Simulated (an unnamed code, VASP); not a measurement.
## WS2 (Tungstenite): VASP beside the unnamed code

Aim: how closely do two programs agree when they are given the same cell, functional and k mesh? The cell is taken from a series of runs on this material, whose earlier steps may have relaxed, scaled, displaced or heated it; both programs get it as it stands.

Method: plane waves, with VASP 6.6.1 beside it; PBE, in the unnamed code.

## 1. Set-up

Symmetry: P6_3/mmc, No. 194, hexagonal system. The conventional cell has a = 3.153 Å, b = 3.153 Å, c = 12.569 Å, α = 90.00°, β = 90.00°, γ = 120.00°. W has 6 S at 2.41 Å nearest. S has 3 W at 2.41 Å nearest. Farther neighbours and most contacts between anions are not listed.

## 2. The unnamed code: single point, PBE, pair 1

The unnamed code runs on its PAW soft_1 files.

With cell and atoms fixed, the geometry can't cause a difference; cores, projectors, grids and the points listed under the comparison can.

File input.yaml:

```yaml
crystal:
  lattice:
    - [3.1532, 0.0, 0.0]
    - [-1.5766, 2.7307513032, 0.0]
    - [0.0, 0.0, 12.56946]
  atoms:
    - { symbol: W, position: [0.3333333333, 0.6666666667, 0.25] }
    - { symbol: W, position: [0.6666666667, 0.3333333333, 0.75] }
    - { symbol: S, position: [0.3333333333, 0.6666666667, 0.6244156887] }
    - { symbol: S, position: [0.6666666667, 0.3333333333, 0.1244156887] }
    - { symbol: S, position: [0.3333333333, 0.6666666667, 0.8755843113] }
    - { symbol: S, position: [0.6666666667, 0.3333333333, 0.3755843113] }
kpoints:
  mp_grid: { grid: [12, 12, 2] }
  band_path:
    path:
      - [0.0, 0.0, 0.0]
      - [0.5, 0.0, 0.0]
      - [0.33333333, 0.33333333, 0.0]
      - [0.0, 0.0, 0.5]
      - [0.5, 0.0, 0.5]
      - [0.33333333, 0.33333333, 0.5]
      - [0.1666666667, 0.1666666667, 0.0]
    npoints: 1
hamiltonian:
  xc: pbe
  pseudopotentials: { kind: paw, paw: { folder: soft_1 } }
scf:
  occupations: { method: fermi_dirac, width: 0.02 }
  n_extra_bands: 6
output:
  eigenvalues: true
  forces: true
  stress: true
```

The run is started by

```
$ dft run input.yaml --threads 4 --pin off --max-ram 138240MiB --backend cuda --events-out ev --progress --plain --runs-dir out --devices 1 --max-vram 26GiB
```

Numbers of over 12 decimals in the logs are rounded to 6 here.

What it wrote:

```text
scf.n_extra_bands = 6 over 26 filled bands (N_el = 52.0): the run solves 32 bands
GPUs: using 1 of 1 available (devices: 1).
Engine: dft, x86_64-unknown-linux-gnu
Pseudopotentials: kind: paw
Pseudopotential: W, paw, valence charge 14, recommended cutoff 420 eV (normal), soft_1/W.paw
Pseudopotential: S, paw, valence charge 6, recommended cutoff 420 eV (normal), soft_1/S.paw
Functional definition: PBE
  parameter kappa = 0.804
  parameter beta = 0.066725
  exchange = pbe_x(kappa = kappa, mu = beta*pi^2/3)
  correlation = pbe_c(beta = beta)
device memory: the entry about to start is reckoned to put 2.7 GiB on a device that reports 42.9 GiB free (of which the cap on the GPU budget leaves the run 26.0 GiB)
GPU FFT provider: cuFFT
GPU libraries: cuBLAS 13.8.2, cuFFT 12.4.0, cuSOLVER 12.3.4
Crystal: 6 atoms, lattice volume = 108.231 Å³
Basis set: ecut = 420 eV, 2095 PW (Γ), exchange–correlation on 48×48×180 points (8 copies of the dense FFT grid, shifted against one another)
Bands: 32, of which v1, the nominal top of the filled ones, is band 26 counted from 1 (25 counted from 0)
Symmetry: 24 space group operations
Space group: P63/mmc (ITA 194), of the structure as read, at distance tolerance 4.8e-5 Å
k-points: 38 of 288
Non-local potential: W, projectors of the file, l = 0: 3, l = 1: 2, l = 2: 2, l = 3: 1
Non-local potential: S, projectors of the file, l = 0: 2, l = 1: 2, l = 2: 1
PAW form: soft (Blöchl's): semilocal exchange-correlation on the pseudo side does not see the compensation charge
PAW one-centre angular grid: W, 590 points (default); XC on 64 Gauss nodes
PAW one-centre angular grid: S, 110 points (default); XC on 64 Gauss nodes
Initial density: superposition of atomic densities (chi_scale 0.1, normalization cell, long waves kept (reshape's long-wave potential 0.04 eV rms))
Initial wavefunctions: pseudopotential atomic-orbital guess
GPU buffer pool allocated for 51840 grid points (all kernels)
GPU transforms: local potential and band sums: pruned to the plane-wave sphere, on 24×24×90
Functional: x = pbe(κ = 0.804, μ = 0.219515), c = pbe(β = 0.066725)
SCF iter   1: F=—  HF=-24385.804815 eV  |F-HF|=—  |Δ(HF+E_count)|=         —  Δρ=4.08e-2  dr2=2.96e0  ethr=3.10e-3  ⟨swp⟩=8.3  Hψ=6576  notcnv=0
preconditioner: auto → Resta (q_TF=auto, 2.415 Å⁻¹)  ε∞=7.3  [insulator: Δε(μ)=1.053 eV  Ē_g=8.563 eV  σ=0.020 eV  W_gap=1.00  n_scr=26 (ndim 8)  ℏωp=21.4 eV  f_vac=0.004  D(μ)=0.00/eV (n_scr^D=0)  ε∞_Penn≈7.3]
SCF iter   2: F=—  HF=-24385.210241 eV  |F-HF|=—  |Δ(HF+E_count)|=   5.95e-1  Δρ=2.31e-2  dr2=9.53e-1  ethr=3.10e-3  ⟨swp⟩=3.1  Hψ=2164  notcnv=0  defer=19
SCF iter   3: F=—  HF=-24384.971889 eV  |F-HF|=—  |Δ(HF+E_count)|=   2.38e-1  Δρ=3.96e-3  dr2=1.95e-2  ethr=1.83e-3  ⟨swp⟩=3.0  Hψ=2134  notcnv=0  defer=19
SCF iter   4: F=—  HF=-24384.976204 eV  |F-HF|=—  |Δ(HF+E_count)|=   4.31e-3  Δρ=1.63e-3  dr2=1.07e-2  ethr=3.74e-5  ⟨swp⟩=3.0  Hψ=2582  notcnv=0  defer=19
SCF iter   5: F=—  HF=-24384.975321 eV  |F-HF|=—  |Δ(HF+E_count)|=   8.83e-4  Δρ=6.26e-4  dr2=5.50e-4  ethr=2.06e-5  ⟨swp⟩=2.1  Hψ=1754  notcnv=0  defer=19
SCF iter   6: F=—  HF=-24384.975906 eV  |F-HF|=—  |Δ(HF+E_count)|=   5.85e-4  Δρ=2.29e-4  dr2=8.64e-5  ethr=1.06e-6  ⟨swp⟩=2.2  Hψ=2016  notcnv=0  defer=19
SCF iter   7: F=—  HF=-24384.976178 eV  |F-HF|=—  |Δ(HF+E_count)|=   2.72e-4  Δρ=4.44e-5  dr2=2.53e-6  ethr=1.66e-7  ⟨swp⟩=2.1  Hψ=1820  notcnv=0  defer=19
SCF iter   8: F=—  HF=-24384.976186 eV  |F-HF|=—  |Δ(HF+E_count)|=   8.09e-6  Δρ=1.17e-5  dr2=1.67e-7  ethr=4.86e-9  ⟨swp⟩=3.2  Hψ=2352  notcnv=0  defer=19
SCF iter   9: F=-24384.976186 eV  HF=-24384.976186 eV  |F-HF|=2.42e-9  |Δ(HF+E_count)|=   1.53e-7  Δρ=1.45e-6  dr2=2.69e-9  ethr=1.92e-10  ⟨swp⟩=9.4  Hψ=5800  notcnv=0
SCF 1 converged in 9 iterations: F = -24384.976186 eV  dr2 = 2.69e-9
  greatest PAW one-centre occupation: 0.999 electrons in one spin orbital (limit 2), on the W atom at site 1 (counted from 0), in its partial waves of l = 0
device memory: the entry about to start is reckoned to put 2.1 GiB on a device that reports 42.9 GiB free (of which the cap on the GPU budget leaves the run 26.0 GiB)
NSCF: frozen V_eff on 7 k-points
SCF converged after 9 iterations
Free energy (F): -24384.976186 eV
Harris-Foulkes:  -24384.976186 eV  (|F-HF|=2.42e-9)
Internal energy: -24384.976186 eV  (E = F + TS)
E sigma→0 (E₀):  -24384.976186 eV
Fermi energy:    11.811947 eV
--- Per-component energies (eV) ---
  E_band       = -389.512716
  E_kinetic    = 1269.519640
  E_local      = -3549.470397  (includes V_loc(G=0)·N_el)
  E_nonlocal   = 87.717386
  E_hartree    = 1480.408383
  E_xc         = -892.370788
  E_vxc        = -795.529500  (∫ρ·V_xc dr)
  E_paw        = -19589.434865  (= ΣΔE_a)
  E_vpaw       = -362.565406  (= ΣTr[D̂ρ^β])
  E_aug_tail   = 0.000311  (compensation charges beyond the density's cutoff)
  E_ewald      = -3191.345855
  E_smearing   = -0.000000  (= −TS)
  E_closure    = -0.000000  (closes the sum)
  Σ components = -24384.976186   (vs F -24384.976186, Δ=0.00e0)
--- Forces (eV/Å), atoms counted from 1 ---
  atom   1  W      0.00000000     0.00000000     0.00000000
  atom   2  W      0.00000000    -0.00000000     0.00000000
  atom   3  S      0.00000000     0.00000000    -0.00462185
  atom   4  S      0.00000000    -0.00000000    -0.00462185
  atom   5  S      0.00000000     0.00000000     0.00462185
  atom   6  S      0.00000000    -0.00000000     0.00462185
  max |Σ_I F_I| component: 3.47e-17 eV/Å
--- Stress (GPa, compression-positive) ---
        3.750308       0.000000       0.000000
        0.000000       3.750308       0.000000
        0.000000       0.000000       2.383110
  P = ⅓ Tr σ = 3.2946 GPa (32.946 kbar)
--- Band table (eV; the first three rows and the last of 38) ---
  k-point 0: bands = [... 22 lower, 9.2294, 9.7008, 10.1546, 11.2907, 13.7035, 13.7035, 13.7131, 13.7131, ... 2 higher]
  k-point 1: bands = [... 22 lower, 9.2088, 9.2088, 10.9710, 10.9710, 13.6990, 13.6990, 13.6990, 13.6990, ... 2 higher]
  k-point 2: bands = [... 22 lower, 9.2248, 9.9282, 10.1684, 11.0938, 13.5345, 13.5997, 13.6416, 13.6551, ... 2 higher]
  k-point 37: bands = [... 22 lower, 8.2739, 8.2739, 10.7482, 10.7482, 12.7160, 12.7160, 13.9595, 13.9595, ... 2 higher]
```

It took 4.1 s on 1 × NVIDIA H100 80GB HBM3 (shared by up to 3 runs) with 4 threads of AMD EPYC 7R13 (Zen 3), shared host; peak memory 0.93 GiB.

Reading the cycles: dr2 is the Hartree energy of the density residual (eV), the measure of convergence; HF is the Harris–Foulkes estimate of the energy, which meets the free energy F at convergence.

## 3. VASP: single point, PBE, pair 1

The same cell, functional, mesh and smearing now go to VASP, with its own data sets.

Lines of VASP's logs that name or quote its potential files are left out.

File INCAR:

```
SYSTEM = WS2
PREC = Accurate
ENCUT = 600
EDIFF = 1E-06
NELM = 120
ISMEAR = -1
SIGMA = 0.02
LREAL = .FALSE.
ALGO = Normal
GGA = PE
NBANDS = 24
LASPH = .TRUE.
LORBIT = 11
LWAVE = .FALSE.
LCHARG = .FALSE.
ISIF = 2
GGA_COMPAT = .FALSE.
EFERMI = MIDGAP
KPAR = 2
```

File POSCAR:

```
WS2
1.0
    3.1532000000      0.0000000000      0.0000000000
   -1.5766000000      2.7307513032      0.0000000000
    0.0000000000      0.0000000000     12.5694600000
W S
2 4
Direct
    0.3333333334      0.6666666668      0.2500000000
    0.6666666668      0.3333333334      0.7500000000
    0.3333333334      0.6666666668      0.6244156887
    0.6666666668      0.3333333334      0.1244156887
    0.3333333334      0.6666666668      0.8755843113
    0.6666666668      0.3333333334      0.3755843113
```

File KPOINTS:

```
Automatic mesh
0
Gamma
12 12 2
0 0 0
```

Potentials, in the order of the species: W and S (PBE family, release 64).

The run is started by

```
$ mpirun -np 2 vasp_std
```

What it wrote:

```text
[banner, memory and clock lines left out]
running    2 mpi-ranks, on    1 nodes
 distrk:  each k-point on    1 cores,    2 groups
 distr:  one band on    1 cores,    1 groups

 POSCAR found type information on POSCAR W S
 POSCAR found :  2 types and       6 ions
 LDA part: xc-table for (Slater+PW92), standard interpolation
 POSCAR, INCAR and KPOINTS ok, starting setup
 FFT: planning ... GRIDC
 FFT: planning ... GRID_SOFT
 FFT: planning ... GRID
 WAVECAR not read
 entering main loop
       N       E                     dE             d eps       ncg     rms          rms(c)
DAV:   1     0.212038531413E+03    0.21204E+03   -0.17719E+04  1824   0.149E+03
DAV:   2    -0.329848205750E+02   -0.24502E+03   -0.23608E+03  2520   0.304E+02
DAV:   3    -0.498315047664E+02   -0.16847E+02   -0.16712E+02  2440   0.749E+01
DAV:   4    -0.501985041625E+02   -0.36700E+00   -0.36577E+00  2496   0.122E+01
DAV:   5    -0.502075360784E+02   -0.90319E-02   -0.90275E-02  2440   0.179E+00    0.395E+01
DAV:   6    -0.477966018906E+02    0.24109E+01   -0.11228E+01  2704   0.168E+01    0.179E+01
DAV:   7    -0.475054040510E+02    0.29120E+00   -0.35587E+00  2472   0.108E+01    0.896E+00
DAV:   8    -0.473754044741E+02    0.13000E+00   -0.47086E-01  2560   0.439E+00    0.136E+00
DAV:   9    -0.473712578185E+02    0.41467E-02   -0.67260E-02  2528   0.142E+00    0.568E-01
DAV:  10    -0.473697246135E+02    0.15332E-02   -0.15321E-02  2600   0.713E-01    0.343E-01
DAV:  11    -0.473697221641E+02    0.24494E-05   -0.19078E-03  2560   0.263E-01    0.108E-01
DAV:  12    -0.473697425054E+02   -0.20341E-04   -0.43880E-04  2552   0.132E-01    0.547E-02
DAV:  13    -0.473697514880E+02   -0.89825E-05   -0.32192E-05  2488   0.338E-02    0.170E-02
DAV:  14    -0.473697511218E+02    0.36614E-06   -0.22612E-06  1976   0.840E-03
   1 F= -.47369751E+02 E0= -.47369751E+02  d E =-.304772E-13
```

From OUTCAR (step 3):

```text
ion  position               nearest neighbor table
   1  0.333  0.667  0.250-   4 2.41   6 2.41   4 2.41   6 2.41   4 2.41   6 2.41
   2  0.667  0.333  0.750-   3 2.41   5 2.41   3 2.41   5 2.41   3 2.41   5 2.41
   3  0.333  0.667  0.624-   2 2.41   2 2.41   2 2.41
   4  0.667  0.333  0.124-   1 2.41   1 2.41   1 2.41
   5  0.333  0.667  0.876-   2 2.41   2 2.41   2 2.41
   6  0.667  0.333  0.376-   1 2.41   1 2.41   1 2.41

  LATTYP: Found a hexagonal cell.
 ALAT       =     3.1532000000
 C/A-ratio  =     3.9862552328

 Subroutine GETGRP returns: Found 24 space group operations
 (whereof 12 operations were pure point group operations)

The static configuration has the point symmetry D_3d.
 The point group associated with its full space group is D_6h.

 Found     38 irreducible k-points:

   k-points           NKPTS =     38   k-points in BZ     NKDIM =     38   number of bands    NBANDS=     24

   dimension x,y,z NGX =    28 NGY =   28 NGZ =  100
   dimension x,y,z NGXF=    56 NGYF=   56 NGZF=  200

   ENCUT  =  600.0 eV  44.10 Ry    6.64 a.u.   6.30  6.30 25.10*2*pi/ulx,y,z

   NELECT =      36.0000    total number of electrons

 k-points in reciprocal lattice and weights: Automatic mesh
   0.00000000  0.00000000  0.00000000       0.003
   0.08333333  0.00000000  0.00000000       0.021
   0.16666667  0.00000000  0.00000000       0.021
   0.25000000  0.00000000  0.00000000       0.021
   0.33333333  0.00000000  0.00000000       0.021
   0.41666667  0.00000000  0.00000000       0.021
   0.50000000  0.00000000  0.00000000       0.010
   0.08333333  0.08333333  0.00000000       0.021
   0.16666667  0.08333333  0.00000000       0.042
[...]
0.33333333  0.25000000  0.50000000       0.042
   0.33333333  0.33333333  0.50000000       0.007

 average (electrostatic) potential at core
       1 -40.1271       2 -40.1271       3 -85.9167       4 -85.9167       5 -85.9167
       6 -85.9167

 E-fermi :   6.6141

 k-point     1 :       0.0000    0.0000    0.0000
  band No.  band energies     occupation
    ...
     14       4.0389      2.00000
     15       4.0389      2.00000
     16       4.5074      2.00000
     17       4.9428      2.00000
     18       6.0633      2.00000
     19       8.5042      0.00000
     20       8.5054      0.00000
     21       8.5157      0.00000
     22       8.5164      0.00000
     23       8.5532      0.00000
    ...

 k-point     2 :       0.0833    0.0000    0.0000
  band No.  band energies     occupation
    ...
     14       3.8545      2.00000
     15       4.0324      2.00000
     16       4.7306      2.00000
     17       4.9561      2.00000
     18       5.8690      2.00000
     19       8.3329      0.00000
     20       8.4000      0.00000
     21       8.4388      0.00000
     22       8.4577      0.00000
     23       8.4645      0.00000
    ...

 k-point     3 :       0.1667    0.0000    0.0000
  band No.  band energies     occupation
    ...
     14       3.4248      2.00000
     15       3.8795      2.00000
     16       4.6396      2.00000
     17       4.9028      2.00000
     18       5.3125      2.00000
     19       7.7228      0.00000
     20       8.2029      0.00000
     21       8.3493      0.00000
     22       8.3570      0.00000
     23       8.3911      0.00000
    ...

  Total        2.0649006      2.0649006      1.2201591      0.0000000      0.0000000      0.0000000
  in kB       30.5674671     30.5674671     18.0624546      0.0000000      0.0000000      0.0000000
  external PRESSURE =      26.3991296 kB  Pullay stress =       0.0000000 kB

  energy-cutoff  :      600.00
  volume of cell :      108.23
      direct lattice vectors                 reciprocal lattice vectors
     3.153200000  0.000000000  0.000000000     0.317138145  0.183099794  0.000000000
    -1.576600000  2.730751303  0.000000000     0.000000000  0.366199587  0.000000000
     0.000000000  0.000000000 12.569460000     0.000000000  0.000000000  0.079557913

 POSITION                                       TOTAL-FORCE (eV/Angst)
 -----------------------------------------------------------------------------------
      0.00000      1.82050      3.14236        -0.000000      0.000000     -0.000000
      1.57660      0.91025      9.42709        -0.000000     -0.000000     -0.000000
      0.00000      1.82050      7.84857         0.000000     -0.000000      0.054200
      1.57660      0.91025      1.56384        -0.000000      0.000000      0.054200
      0.00000      1.82050     11.00562         0.000000     -0.000000     -0.054200
      1.57660      0.91025      4.72089        -0.000000     -0.000000     -0.054200
 -----------------------------------------------------------------------------------
    total drift:                               -0.000000     -0.000000      0.000000

  FREE ENERGIE OF THE ION-ELECTRON SYSTEM (eV)
  ---------------------------------------------------
  free  energy   TOTEN  =       -47.3697511218 eV

  energy  without entropy=      -47.3697511218  energy(sigma->0) =      -47.36975112

 total charge
# of ion       s       p       d       tot
------------------------------------------
    1        0.567   0.716   4.250   5.533
    2        0.567   0.716   4.250   5.533
    3        1.360   2.361   0.000   3.721
    4        1.360   2.361   0.000   3.721
    5        1.360   2.361   0.000   3.721
    6        1.360   2.361   0.000   3.721
--------------------------------------------------
tot          6.576  10.876   8.499  25.951

[... 3 further parts left out ...]
```

The run ends at a pressure of 2.64 GPa, with forces up to 0.054 eV/Å.

## 4. Differences

Known differences besides the potentials themselves: the data sets hold 52 valence electrons in the unnamed code (on its PAW soft_1 files) and 36 in VASP; the cutoff is 420 eV in the unnamed code and 600 eV in VASP. Total energies have different zeros and are not compared.

Compared:

```tsv
quantity	unnamed code	VASP	difference
pressure (GPa)	3.29	2.64	+0.65
gap on the k mesh (eV)	1.078	1.101	-0.023
```

Forces (eV/Å; atoms numbered as in POSCAR):

```tsv
atom	unnamed code x, y, z	VASP x, y, z
W1	0.000, 0.000, 0.000	0.000, 0.000, 0.000
W2	0.000, 0.000, 0.000	0.000, 0.000, 0.000
S3	0.000, 0.000, -0.005	0.000, 0.000, 0.054
S4	0.000, 0.000, -0.005	0.000, 0.000, 0.054
S5	0.000, 0.000, 0.005	0.000, 0.000, -0.054
S6	0.000, 0.000, 0.005	0.000, 0.000, -0.054
```

The forces differ by 28 meV/Å r.m.s., where the r.m.s. force is 0.002 eV/Å in the unnamed code and 0.026 eV/Å in VASP: the atoms lie near their places of rest in the unnamed code, so a percentage would say little (all taken over all components). A gap on the mesh is an upper bound, since the band edges may lie between its points; neither run holds spin-orbit coupling, which can move the band edges of a compound of W.

## 5. What the set-up changes

Further runs change the set-up of one program: the unnamed code's method, potentials or start, or VASP's data sets, cutoff or form of LDA. The table gives the unnamed code less VASP for each quantity, since a change that brings one quantity closer may part another.

```tsv
run	r.m.s. force difference (meV/Å)	pressure (GPa)	gap on the k mesh (eV)
as above	28	0.65	-0.023
VASP with the data sets W_sv and S and a cutoff of 500 eV	0.99	0.059	-0.014
```

(Continued in part 2 of 2.)

[Lines on the potential files, build, host, timing and source positions are cut from VASP's logs without a mark.]

[Logs are printed without paths, hosts, clocks, repeated set-up lines and the standing remarks that a program may print on its own settings, such as how far it seeks lower states.]

[Hosts, paths, dates, database ids (printed as entryN), source tags and the programs' standing remarks are cut or masked in the printed files.]

[VASP runs that did not converge can be left out without a line of their own.]
